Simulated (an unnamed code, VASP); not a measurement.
# ZrO2 (Cubic zirconia): VASP beside the unnamed code

Wanted: the spread between two codes on one cell, functional and k mesh. The cell is taken from a series of runs on this material, whose earlier steps may have relaxed, scaled, displaced or heated it; both programs get it as it stands.

Calculated with the unnamed code; plane waves, with VASP 6.6.1 beside it; LDA.

### Step 1. Set-up

Symmetry: R-3m, No. 166, trigonal system. Conventional cell: a = 3.483 Å, b = 3.483 Å, c = 8.924 Å, α = 90.00°, β = 90.00°, γ = 120.00°. Nearest to O lie 4 Zr at 2.15 to 2.21 Å. Zr has 8 O at 2.15 to 2.21 Å nearest. Farther neighbours and most contacts between anions are not listed.

As a file:

```
O Zr
1.0
     0.07541    2.53838    2.53838
     2.53838    0.07541    2.53838
     2.53838    2.53838    0.07541
O Zr
2 1
Direct
  0.24781 0.24781 0.24781
  0.75219 0.75219 0.75219
  0.00000 0.00000 0.00000
```

### Step 2. VASP: zone-centre phonons, LDA, pair 1

Second derivatives magnify differences that forces hide, and they need a tight electronic threshold.

Lines of VASP's logs that name or quote its potential files are left out.

INCAR reads:

```
SYSTEM = ZrO2
PREC = Accurate
ENCUT = 600
EDIFF = 1E-08
NELM = 120
ISMEAR = 0
SIGMA = 0.01
LREAL = .FALSE.
ALGO = Normal
GGA = CA
NBANDS = 18
LASPH = .TRUE.
LORBIT = 11
LWAVE = .FALSE.
LCHARG = .FALSE.
ISIF = 2
IBRION = 8
LEPSILON = .TRUE.
GGA_COMPAT = .FALSE.
EFERMI = MIDGAP
KPAR = 2
```

POSCAR reads:

```
ZrO2
1.0
    0.0754106934      2.5383828293      2.5383828293
    2.5383828293      0.0754106934      2.5383828293
    2.5383828293      2.5383828293      0.0754106934
O Zr
2 1
Direct
    0.2478127417      0.2478127417      0.2478127417
    0.7521872583      0.7521872583      0.7521872583
    0.0000000000      0.0000000000      0.0000000000
```

KPOINTS reads:

```
Automatic mesh
0
Gamma
8 8 8
0 0 0
```

Potentials, in the order of the species: O and Zr_sv (LDA family, release 64).

On the command line:

```console
mpirun -np 2 vasp_std
```

Numbers of over 12 decimals in the logs are rounded to 6 here.

Output:

```text
[banner, memory and clock lines left out]
running    2 mpi-ranks, on    1 nodes
 distrk:  each k-point on    1 cores,    2 groups
 distr:  one band on    1 cores,    1 groups

 POSCAR found type information on POSCAR O Zr
 POSCAR found :  2 types and       3 ions
 LDA part: xc-table for (Slater(with rela. corr.)+CA(PZ))
 , standard interpolation
 POSCAR, INCAR and KPOINTS ok, starting setup
 FFT: planning ... GRIDC
 FFT: planning ... GRID_SOFT
 FFT: planning ... GRID
 WAVECAR not read
 entering main loop
       N       E                     dE             d eps       ncg     rms          rms(c)
DAV:   1     0.202016532742E+03    0.20202E+03   -0.15721E+04  2340   0.154E+03
DAV:   2    -0.270697690112E+02   -0.22909E+03   -0.22406E+03  2828   0.384E+02
DAV:   3    -0.370981070537E+02   -0.10028E+02   -0.99812E+01  3138   0.772E+01
DAV:   4    -0.374200260765E+02   -0.32192E+00   -0.32166E+00  3212   0.109E+01
DAV:   5    -0.374256280347E+02   -0.56020E-02   -0.56017E-02  2954   0.139E+00    0.275E+01
DAV:   6    -0.314874712097E+02    0.59382E+01   -0.24203E+01  2444   0.414E+01    0.102E+01
DAV:   7    -0.314034684688E+02    0.84003E-01   -0.12887E+00  3126   0.838E+00    0.793E+00
DAV:   8    -0.313477637679E+02    0.55705E-01   -0.23967E-01  2414   0.459E+00    0.137E+00
DAV:   9    -0.313419637205E+02    0.58000E-02   -0.35025E-02  2682   0.142E+00    0.499E-01
DAV:  10    -0.313419849857E+02   -0.21265E-04   -0.42257E-03  2460   0.664E-01    0.253E-01
DAV:  11    -0.313419051698E+02    0.79816E-04   -0.82594E-04  2362   0.287E-01    0.660E-02
DAV:  12    -0.313418852430E+02    0.19927E-04   -0.90445E-05  2596   0.844E-02    0.113E-02
DAV:  13    -0.313418851093E+02    0.13368E-06   -0.23201E-06  2894   0.145E-02    0.445E-03
DAV:  14    -0.313418850480E+02    0.61362E-07   -0.22232E-07  3058   0.377E-03    0.425E-03
DAV:  15    -0.313418850295E+02    0.18459E-07   -0.48703E-08  2448   0.232E-03    0.428E-04
DAV:  16    -0.313418850293E+02    0.25375E-09   -0.47346E-09  1178   0.584E-04
   1 F= -.31341885E+02 E0= -.31341885E+02  d E =0.000000E+00
 Linear response reoptimize wavefunctions to high precision
DAV:   1    -0.313418850294E+02   -0.89130E-10   -0.30746E-09  2350   0.348E-04
DAV:   2    -0.313418850294E+02   -0.31378E-10   -0.93454E-11  1176   0.521E-05
 Linear response G [H, r] |phi>, progress :
  Direction:   1
       N       E                     dE             d eps       ncg     rms
RMM:   1    -0.907358245931E+02   -0.90736E+02    0.71879E+02  5319   0.161E+02
RMM:   2    -0.915959557428E+02   -0.86013E+00   -0.20559E+01  4243   0.303E+01
RMM:   3    -0.932177136967E+02   -0.16218E+01   -0.10083E+01  5376   0.103E+01
RMM:   4    -0.934352426750E+02   -0.21753E+00   -0.13882E+00  5811   0.408E+00
RMM:   5    -0.934827466565E+02   -0.47504E-01   -0.26194E-01  5874   0.149E+00
RMM:   6    -0.934787476045E+02    0.39991E-02    0.75241E-02  5910   0.609E-01
RMM:   7    -0.934937162467E+02   -0.14969E-01    0.11456E-01  5861   0.258E-01
RMM:   8    -0.934916336378E+02    0.20826E-02    0.94914E-02  5958   0.122E-01
RMM:   9    -0.934901082392E+02    0.15254E-02    0.64267E-02  6006   0.609E-02
RMM:  10    -0.934906374069E+02   -0.52917E-03    0.31649E-02  6012   0.319E-02
RMM:  11    -0.934906502929E+02   -0.12886E-04    0.17498E-02  6009   0.172E-02
RMM:  12    -0.934909742800E+02   -0.32399E-03    0.91434E-03  5850   0.954E-03
RMM:  13    -0.934910748149E+02   -0.10053E-03    0.47937E-03  5627   0.538E-03
RMM:  14    -0.934911816677E+02   -0.10685E-03    0.25612E-03  5306   0.311E-03
[...]
RMM:  21    -0.934913066858E+02   -0.21691E-05   -0.17625E-05  3326   0.186E-04
RMM:  22    -0.934913067478E+02   -0.62011E-07    0.41944E-07  3198   0.158E-04
RMM:  23    -0.934913068587E+02   -0.11095E-06   -0.56323E-06  3092   0.141E-04
RMM:  24    -0.934913071936E+02   -0.33490E-06   -0.61655E-07  2993   0.130E-04
RMM:  25    -0.934913069683E+02    0.22530E-06    0.83259E-08  2929   0.124E-04
RMM:  26    -0.934913073760E+02   -0.40771E-06   -0.18315E-06  2868   0.121E-04
RMM:  27    -0.934913070776E+02    0.29841E-06    0.33261E-07  2790   0.118E-04
RMM:  28    -0.934913074875E+02   -0.40983E-06   -0.28445E-06  2743   0.117E-04
 Linear response G [H, r] |phi>, progress :
  Direction:   2
       N       E                     dE             d eps       ncg     rms
RMM:   1    -0.888181853927E+02   -0.88818E+02    0.72074E+02  5350   0.160E+02
RMM:   2    -0.892052147692E+02   -0.38703E+00   -0.18022E+01  4265   0.300E+01
[...]
RMM:   6    -0.431990104268E+00   -0.15975E-02   -0.76645E-04 12238   0.141E-01    0.182E-02
RMM:   7    -0.432291853995E+00   -0.30175E-03   -0.28568E-04 13144   0.658E-02    0.934E-03
RMM:   8    -0.432345843078E+00   -0.53989E-04   -0.11643E-04 13081   0.306E-02    0.465E-03
RMM:   9    -0.432376085969E+00   -0.30243E-04   -0.88766E-05 13479   0.160E-02    0.265E-03
RMM:  10    -0.432362163819E+00    0.13922E-04   -0.58470E-05 12884   0.872E-03    0.118E-03
RMM:  11    -0.432368992742E+00   -0.68289E-05   -0.38895E-05 13738   0.465E-03    0.531E-04
RMM:  12    -0.432371480378E+00   -0.24876E-05   -0.23668E-05 13762   0.234E-03    0.128E-04
RMM:  13    -0.432370097275E+00    0.13831E-05   -0.14497E-05 13727   0.121E-03    0.205E-04
RMM:  14    -0.432370974974E+00   -0.87770E-06   -0.92778E-06 13185   0.678E-04    0.745E-05
[...]
RMM:  16    -0.432390423175E+00    0.48298E-06   -0.37943E-06 11922   0.248E-04    0.231E-05
RMM:  17    -0.432390542549E+00   -0.11937E-06   -0.23416E-06 10278   0.145E-04    0.985E-06
 change of polarisation eV/A/(eV/A) component  2 :    -0.015     0.830    -0.003
 dielectric tensor                  component  2 :    -0.085     5.807    -0.016
 Linear response to external field, progress :
  Direction:   3
       N       E                     dE             d eps       ncg     rms          rms(c)
RMM:   1    -0.414465516810E+00   -0.41447E+00   -0.17043E+00 12302   0.391E+00
RMM:   2    -0.429637997916E+00   -0.15172E-01   -0.33385E-02 10392   0.869E-01    0.943E-01
RMM:   3    -0.421753793085E+00    0.78842E-02   -0.17180E-02 10344   0.817E-01    0.519E-01
RMM:   4    -0.427411408224E+00   -0.56576E-02   -0.87941E-03 10808   0.714E-01    0.149E-01
RMM:   5    -0.430398407145E+00   -0.29870E-02   -0.32210E-03 12482   0.278E-01    0.774E-02
RMM:   6    -0.431995686345E+00   -0.15973E-02   -0.76777E-04 12247   0.141E-01    0.182E-02
RMM:   7    -0.432297450818E+00   -0.30176E-03   -0.27911E-04 13149   0.658E-02    0.933E-03
RMM:   8    -0.432351511621E+00   -0.54061E-04   -0.14074E-04 13083   0.305E-02    0.467E-03
RMM:   9    -0.432381974020E+00   -0.30462E-04   -0.85954E-05 13467   0.160E-02    0.266E-03
RMM:  10    -0.432367916361E+00    0.14058E-04   -0.58808E-05 12867   0.869E-03    0.118E-03
RMM:  11    -0.432374628636E+00   -0.67123E-05   -0.39022E-05 13752   0.463E-03    0.547E-04
RMM:  12    -0.432377264653E+00   -0.26360E-05   -0.24386E-05 13770   0.235E-03    0.137E-04
RMM:  13    -0.432375862147E+00    0.14025E-05   -0.15116E-05 13732   0.121E-03    0.203E-04
RMM:  14    -0.432376582155E+00   -0.72001E-06   -0.10069E-05 13215   0.667E-04    0.103E-04
RMM:  15    -0.432377779843E+00   -0.11977E-05   -0.63391E-06 12942   0.429E-04    0.102E-04
RMM:  16    -0.432377222642E+00    0.55720E-06   -0.42735E-06 11966   0.253E-04    0.124E-05
RMM:  17    -0.432377299565E+00   -0.76922E-07   -0.28072E-06 10537   0.149E-04    0.371E-06
 change of polarisation eV/A/(eV/A) component  3 :    -0.017     0.000     0.830
 dielectric tensor                  component  3 :    -0.101     0.000     5.807
 Linear response DOF=           2
 Linear response progress:
  Degree of freedom:   1/  2
       N       E                     dE             d eps       ncg     rms          rms(c)
RMM:   1    -0.372007769264E+00   -0.37201E+00    0.16248E-01 12443   0.357E+00
RMM:   2    -0.358179333136E+00    0.13828E-01   -0.10995E-02 10136   0.699E-01    0.226E-01
RMM:   3    -0.359652796428E+00   -0.14735E-02   -0.24294E-03 11047   0.264E-01    0.121E-01
RMM:   4    -0.361540319442E+00   -0.18875E-02   -0.92753E-04 10812   0.181E-01    0.246E-02
RMM:   5    -0.361657954719E+00   -0.11764E-03   -0.35741E-04 12982   0.658E-02    0.861E-03
RMM:   6    -0.361693988649E+00   -0.36034E-04   -0.48529E-05 13362   0.251E-02    0.480E-03
RMM:   7    -0.361696525111E+00   -0.25365E-05   -0.11285E-05 13589   0.110E-02    0.312E-03
RMM:   8    -0.361694352004E+00    0.21731E-05   -0.35714E-06 13002   0.562E-03    0.711E-04
RMM:   9    -0.361694087148E+00    0.26486E-06   -0.35459E-06 13951   0.271E-03    0.461E-04
RMM:  10    -0.361694529588E+00   -0.44244E-06   -0.10537E-06 14059   0.135E-03    0.593E-05
RMM:  11    -0.361694038514E+00    0.49107E-06   -0.13291E-06 14370   0.676E-04    0.438E-05
RMM:  12    -0.361694271734E+00   -0.23322E-06   -0.56515E-07 14021   0.352E-04    0.228E-05
RMM:  13    -0.361694346056E+00   -0.74322E-07   -0.44039E-07 14366   0.189E-04    0.686E-06
RMM:  14    -0.361694317901E+00    0.28155E-07   -0.18844E-07 14247   0.997E-05    0.326E-06
RMM:  15    -0.361694337508E+00   -0.19607E-07   -0.17011E-07 14014   0.539E-05    0.192E-06
RMM:  16    -0.361694334104E+00    0.34040E-08   -0.73553E-08 14028   0.301E-05    0.949E-07
 first order change of Fermi-energy  -0.43948E-01
 force on displaced ion       1 direction 1 : -12.302   0.276   0.276
 Born effective charge ion    1 direction 1 :  -2.872   0.041   0.041
 Linear response progress:
  Degree of freedom:   2/  2
       N       E                     dE             d eps       ncg     rms          rms(c)
RMM:   1    -0.709739048277E+00   -0.70974E+00    0.18543E+00  6648   0.123E+01
RMM:   2    -0.664168982436E+00    0.45570E-01   -0.10095E-01  8364   0.226E+00    0.208E-01
RMM:   3    -0.666118691029E+00   -0.19497E-02   -0.30588E-02 10160   0.657E-01    0.784E-02
RMM:   4    -0.667786220991E+00   -0.16675E-02   -0.89190E-03 13008   0.280E-01    0.435E-02
RMM:   5    -0.668117895984E+00   -0.33167E-03   -0.67936E-04 13130   0.100E-01    0.150E-02
RMM:   6    -0.668103382635E+00    0.14513E-04   -0.13765E-04 13466   0.448E-02    0.345E-03
RMM:   7    -0.668094947618E+00    0.84350E-05   -0.22643E-05 13667   0.207E-02    0.314E-03
RMM:   8    -0.668077779043E+00    0.17169E-04   -0.15744E-05 13439   0.111E-02    0.450E-04
RMM:   9    -0.668077135505E+00    0.64354E-06   -0.89542E-06 13889   0.575E-03    0.222E-04
RMM:  10    -0.668079837350E+00   -0.27018E-05   -0.71114E-06 14147   0.326E-03    0.239E-04
RMM:  11    -0.668079985573E+00   -0.14822E-06   -0.49096E-06 14522   0.196E-03    0.285E-04
RMM:  12    -0.668078870165E+00    0.11154E-05   -0.35299E-06 14017   0.128E-03    0.437E-04
RMM:  13    -0.668079574846E+00   -0.70468E-06   -0.25083E-06 13354   0.886E-04    0.319E-04
RMM:  14    -0.668083353836E+00   -0.37790E-05   -0.18390E-06 12133   0.818E-04    0.136E-04
[...]
RMM:  22    -0.668085181418E+00   -0.42817E-07   -0.15707E-07 13841   0.889E-05    0.634E-06
RMM:  23    -0.668085234212E+00   -0.52793E-07   -0.92137E-08 14173   0.570E-05    0.359E-06
RMM:  24    -0.668085262631E+00   -0.28420E-07   -0.79348E-08 14061   0.415E-05    0.203E-06
RMM:  25    -0.668085287039E+00   -0.24408E-07   -0.40300E-08 13526   0.318E-05    0.104E-06
RMM:  26    -0.668085315207E+00   -0.28168E-07   -0.40549E-08 12361   0.243E-05    0.721E-07
RMM:  27    -0.668085339877E+00   -0.24670E-07   -0.11454E-08 11339   0.193E-05    0.522E-07
RMM:  28    -0.668085360666E+00   -0.20790E-07   -0.19058E-08 10842   0.155E-05    0.242E-07
RMM:  29    -0.668085368982E+00   -0.83159E-08    0.68565E-11  8779   0.123E-05    0.341E-07
 first order change of Fermi-energy  -0.93756E-04
 force on displaced ion       3 direction 1 :  -7.195   0.674   0.674
 Born effective charge ion    3 direction 1 :   5.743  -0.081  -0.081
 Born effective charges drift removed
 Linear response finished
```

[end of part 1 of 3]

[Lines on the potential files, build, host, timing and source positions are cut from VASP's logs without a mark.]

[Logs are printed without paths, hosts, clocks, repeated set-up lines and the standing remarks that a program may print on its own settings, such as how far it seeks lower states.]

[Hosts, paths, dates, database ids (printed as entryN), source tags and the programs' standing remarks are cut or masked in the printed files.]

[VASP runs that did not converge can be left out without a line of their own.]
